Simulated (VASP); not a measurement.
# CdBr2 (P6_3mc) in VASP: single point with r2SCAN+U

Aim: the single point of CdBr2 with r2SCAN+U.

Everything below comes from runs of VASP 6.6.1. Logs are shortened: lines on timing, memory, paths and dates and some standing lists are left out, and cuts for length are marked.

## 1. The cell of the first run

It takes space group P6_3mc (No. 186, hexagonal). Conventional cell: a = 3.911 Å, b = 3.911 Å, c = 11.635 Å, α = 90.00°, β = 90.00°, γ = 120.00°. Br (site symmetry 3m) has 3 Cd at 2.72 Å and 3 Br at 3.57 Å within 3.6 Å. Within 3.6 Å of Br (site symmetry 3m) lie 3 Cd at 2.72 Å and 3 Br at 3.57 Å. Cd (site symmetry 3m) has 6 Br at 2.72 Å within 3.6 Å.

## 2. Single point, r2SCAN+U

Input file POSCAR:

```
CdBr2
1.0
    1.9557115192      3.3873917162      0.0000000000
   -1.9557115192      3.3873917162      0.0000000000
    0.0000000000      0.0000000000     11.6348011569
Br Cd
4 2
Direct
    0.3333333333      0.3333333333      0.0059362458
    0.6666666667      0.6666666667      0.5059362458
    0.0000000000      0.0000000000      0.2440607368
    0.0000000000      0.0000000000      0.7440607368
    0.3333333333      0.3333333333      0.3750030174
    0.6666666667      0.6666666667      0.8750030174
```

Input file INCAR.step1:

```
ALGO = Normal ; EDIFF = 1E-5
ENCUT = 550 ; GGA = PE
GGA_COMPAT = F ; ISMEAR = 0
LASPH = T ; LCHARG = F
LDAU = T ; LDAUJ = 0 0
LDAUL = 1 -1 ; LDAUTYPE = 2
LDAUU = 3.79 0 ; LREAL = F
LWAVE = T ; NBANDS = 35
NELM = 200 ; PREC = Accurate
SIGMA = 0.0105
```

Input file INCAR.step2:

```
ALGO = Normal ; EDIFF = 1E-6
ENCUT = 550 ; GGA_COMPAT = F
ISIF = 2 ; ISMEAR = 0
ISTART = 1 ; LASPH = T
LCHARG = T ; LDAU = T
LDAUJ = 0 0 ; LDAUL = 1 -1
LDAUPRINT = 1 ; LDAUTYPE = 2
LDAUU = 3.79 0 ; LELF = T
LMIXTAU = T ; LREAL = F
LVHAR = T ; LWAVE = F
METAGGA = R2SCAN ; NBANDS = 35
NELM = 200 ; PREC = Accurate
SIGMA = 0.0105
```

Input file KPOINTS:

```
k-points
0
Gamma
  7 7 2
```

Potentials or basis: VASP PAW PBE potentials, release 64 (Br, Cd).

Started as:

```sh
$ cat potpaw_PBE.64/Br/POTCAR potpaw_PBE.64/Cd/POTCAR > POTCAR
$ cp INCAR.step1 INCAR
$ mpirun -np 1 vasp_std > vasp.out
$ cp INCAR.step2 INCAR
$ mpirun -np 1 vasp_std > vasp.out
```

OUTCAR:

```text
EDIFF = 1E-6
   ENCUT = 550
   ISIF = 2
   ISMEAR = 0
   ISTART = 1
   LASPH = T
   LREAL = F
   METAGGA = R2SCAN
   NELM = 200
   PREC = Accurate

 ion  position               nearest neighbor table
   1  0.333  0.333  0.006-   6 2.72   6 2.72   6 2.72
   2  0.667  0.667  0.506-   5 2.72   5 2.72   5 2.72
   3  0.000  0.000  0.244-   5 2.72   5 2.72   5 2.72
   4  0.000  0.000  0.744-   6 2.72   6 2.72   6 2.72
   5  0.333  0.333  0.375-   2 2.72   2 2.72   2 2.72   3 2.72   3 2.72   3 2.72
   6  0.667  0.667  0.875-   1 2.72   1 2.72   1 2.72   4 2.72   4 2.72   4 2.72

  LATTYP: Found a hexagonal cell.
 ALAT       =     3.9114230384
 C/A-ratio  =     2.9745698797

  Lattice vectors:

 A1 = (   1.9557115192,  -3.3873917162,   0.0000000000)
 A2 = (   1.9557115192,   3.3873917162,   0.0000000000)
 A3 = (   0.0000000000,   0.0000000000,  11.6348011569)

Analysis of symmetry for initial positions (statically):
=====================================================================
 Subroutine PRICEL returns:
 Original cell was already a primitive cell.

 Routine SETGRP: Setting up the symmetry group for a
 hexagonal supercell.

 Subroutine GETGRP returns: Found 12 space group operations
 (whereof  6 operations were pure point group operations)
 out of a pool of 24 trial point group operations.

The static configuration has the point symmetry C_3v.
 The point group associated with its full space group is C_6v.

Analysis of symmetry for dynamics (positions and initial velocities):
=====================================================================
 Subroutine PRICEL returns:
 Original cell was already a primitive cell.

 Routine SETGRP: Setting up the symmetry group for a
 hexagonal supercell.

 Subroutine GETGRP returns: Found 12 space group operations
 (whereof  6 operations were pure point group operations)
 out of a pool of 24 trial point group operations.

The dynamic configuration has the point symmetry C_3v.
 The point group associated with its full space group is C_6v.

 Subroutine INISYM returns: Found 12 space group operations
 (whereof  6 operations are pure point group operations),
 and found     1 'primitive' translations

----------------------------------------------------------------------------------------

                                     Primitive cell

  volume of cell :     154.1556

  direct lattice vectors                    reciprocal lattice vectors
     1.955711519  3.387391716  0.000000000     0.255661428  0.147606194  0.000000000
    -1.955711519  3.387391716  0.000000000    -0.255661428  0.147606194  0.000000000
     0.000000000  0.000000000 11.634801157     0.000000000  0.000000000  0.085949041
[... 94 lines left out ...]
   NELECT =      52.0000    total number of electrons
   NUPDOWN=      -1.0000    fix difference up-down
   EMIN   =  10.00;   EMAX   =-10.00  energy-range for DOS
   EFERMI =   0.00;   METHOD = LEGACY
   ISMEAR =     0;   SIGMA  =   0.01  broadening in eV -4-tet -1-fermi 0-gaus
   EFERMI_NEDOS =   21; number of points for ismear=-14 and -15
   IALGO  =     38    algorithm
   IMIX   =      4    mixing-type and parameters
     AMIX     =   0.40;   BMIX     =  1.00
     AMIX_MAG =   1.60;   BMIX_MAG =  1.00
  volume/ion in A,a.u.               =      25.69       173.38
  Fermi-wavevector in a.u.,A,eV,Ry     =   1.139610  2.153550 17.670033  1.298711
  Thomas-Fermi vector in A             =   2.276313
   LORBIT       =      0    0 simple, 1 ext, 2 COOP (PROOUT), +10 PAW based schemes
 LDA+U is selected, type is set to LDAUTYPE =  2
   angular momentum for each species LDAUL =     1   -1
   U (eV)           for each species LDAUU =   3.8  0.0
   J (eV)           for each species LDAUJ =   0.0  0.0
   METAGGA = R2SCAN    functional components
   LHFCALC =     F    Hartree Fock is set to
   AEXX    =    0.0000 exact exchange contribution
   IVDW    =     0    specifies the selected vdW correction
   LEPSILON=     F    determine dielectric tensor
   LRPA    =     F    only Hartree local field effects (RPA)
 non-spin polarized calculation
 Gauss-broadening in eV      SIGMA  =   0.01
  energy-cutoff  :      550.00
  volume of cell :      154.16
 maximum number of plane-waves:      4545
 NGX is ok and might be reduce to    30
   NGX = 15   NGY = 15   NGZ = 45

 number of electron      51.9999998 magnetization

 Free energy of the ion-electron system (eV)
  ---------------------------------------------------
  ext. energy  EPLUGINS =         0.00000000
  ---------------------------------------------------
  free energy    TOTEN  =       -88.03720345 eV

  energy without entropy =      -88.03720345  energy(sigma->0) =      -88.03720345

 E-fermi :   0.4797     XC(G=0):  -9.7997

 val. band max:        0.3716539898   @ k =   0.1429   0.0000   0.0000
 cond. band min:       4.0196224325   @ k =   0.0000   0.0000   0.0000
 fundamental gap:      3.6479684427
 Fermi energy:         0.4797341741

 k-point     1 :       0.0000    0.0000    0.0000
  band No.  band energies     occupation
      1     -14.2682      2.00000
      2     -13.9269      2.00000
      3     -13.7468      2.00000
      4     -13.3288      2.00000
      5      -6.9997      2.00000
      6      -6.9997      2.00000
[... 597 lines left out ...]
     34       9.7772      0.00000
     35      10.6927      0.00000

------------------------ aborting loop because EDIFF is reached ----------------------------------------

  FORCE on cell =-STRESS in cart. coord.  units (eV):
  Direction    XX          YY          ZZ          XY          YZ          ZX
  --------------------------------------------------------------------------------------
  -------------------------------------------------------------------------------------
  Total        4.8340953      4.8340953      5.5757476      0.0000000     -0.0000000      0.0000000
  in kB       50.2419649     50.2419649     57.9501435      0.0000000     -0.0000000      0.0000000
  external PRESSURE =      52.8113577 kB  Pullay stress =       0.0000000 kB

 VOLUME and BASIS-vectors are now :
 -----------------------------------------------------------------------------
  energy-cutoff  :      550.00
  volume of cell :      154.16
      direct lattice vectors                 reciprocal lattice vectors
     1.955711519  3.387391716  0.000000000     0.255661428  0.147606194  0.000000000
    -1.955711519  3.387391716  0.000000000    -0.255661428  0.147606194  0.000000000
     0.000000000  0.000000000 11.634801157     0.000000000  0.000000000  0.085949041

 POSITION                                       TOTAL-FORCE (eV/Angst)
 -----------------------------------------------------------------------------------
      0.00000      2.25826      0.06907         0.000000     -0.000000      0.212704
      0.00000      4.51652      5.88647         0.000000      0.000000      0.212704
      0.00000      0.00000      2.83960        -0.000000     -0.000000     -0.217623
      0.00000      0.00000      8.65700        -0.000000     -0.000000     -0.217623
      0.00000      2.25826      4.36309        -0.000000     -0.000000      0.004920
      0.00000      4.51652     10.18049        -0.000000     -0.000000      0.004920
 -----------------------------------------------------------------------------------
    total drift:                                0.000000     -0.000000     -0.000302

  FREE ENERGIE OF THE ION-ELECTRON SYSTEM (eV)
  ---------------------------------------------------
  free  energy   TOTEN  =       -88.0372034450 eV

  energy  without entropy=      -88.0372034450  energy(sigma->0) =      -88.03720345
```

OUTCAR.step1:

```text
EDIFF = 1E-5
   ENCUT = 550
   GGA = PE
   ISMEAR = 0
[... 841 lines left out ...]
      0.00000      0.00000      2.83960        -0.000000      0.000000     -0.340864
      0.00000      0.00000      8.65700        -0.000000      0.000000     -0.340864
      0.00000      2.25826      4.36309         0.000000     -0.000000      0.010221
      0.00000      4.51652     10.18049         0.000000     -0.000000      0.010221
 -----------------------------------------------------------------------------------
    total drift:                                0.000000     -0.000000     -0.000157

  FREE ENERGIE OF THE ION-ELECTRON SYSTEM (eV)
  ---------------------------------------------------
  free  energy   TOTEN  =        -1.5406808835 eV

  energy  without entropy=       -1.5406808835  energy(sigma->0) =       -1.54068088
```

OSZICAR.step1:

```text
N       E                     dE             d eps       ncg     rms          rms(c)
DAV:   1     0.411309510145E+03    0.41131E+03   -0.25555E+04  1120   0.141E+03
DAV:   2     0.264619710691E+02   -0.38485E+03   -0.37157E+03  1334   0.319E+02
DAV:   3    -0.205154882992E+01   -0.28514E+02   -0.28374E+02  1308   0.872E+01
DAV:   4    -0.235011373012E+01   -0.29856E+00   -0.29822E+00  1354   0.927E+00
DAV:   5    -0.235246880415E+01   -0.23551E-02   -0.23547E-02  1310   0.805E-01    0.122E+01
DAV:   6    -0.160288698673E+01    0.74958E+00   -0.11145E+00  1373   0.113E+01    0.963E+00
DAV:   7    -0.156645152750E+01    0.36435E-01   -0.91459E-01  1271   0.580E+00    0.207E+00
DAV:   8    -0.154066774589E+01    0.25784E-01   -0.21804E-01  1187   0.434E+00    0.770E-01
DAV:   9    -0.154051537069E+01    0.15238E-03   -0.19864E-02  1328   0.121E+00    0.504E-01
DAV:  10    -0.154068687602E+01   -0.17151E-03   -0.11881E-03  1319   0.318E-01    0.867E-02
DAV:  11    -0.154068088354E+01    0.59925E-05   -0.40894E-05  1232   0.397E-02
   1 F= -.15406809E+01 E0= -.15406809E+01  d E =-.107751E-30
```

Run time: 5.3 min. Hardware: 1 thread of Intel Xeon Platinum 8488C (Sapphire Rapids), shared host; peak memory 0.33 GiB.

Results:

| Property | Result |
| --- | --- |
| Free energy | -88.0372 eV |
| Pressure | 5.3 GPa |
| Largest force | 0.218 eV/Å |
| Band gap on the k mesh | 3.65 eV (least direct gap 3.74 eV) |

Forces in eV/Å, atoms in the order of the input:
```
Br   0.000  0.000  0.213
Br   0.000  0.000  0.213
Br   0.000  0.000 -0.218
Br   0.000  0.000 -0.218
Cd   0.000  0.000  0.005
Cd   0.000  0.000  0.005
```

Caveat: the cell stands under pressure; the PAW data sets were made with another functional, which shifts forces and pressure a little; an odd mesh through Γ misses points on the zone boundary, where band edges can lie.
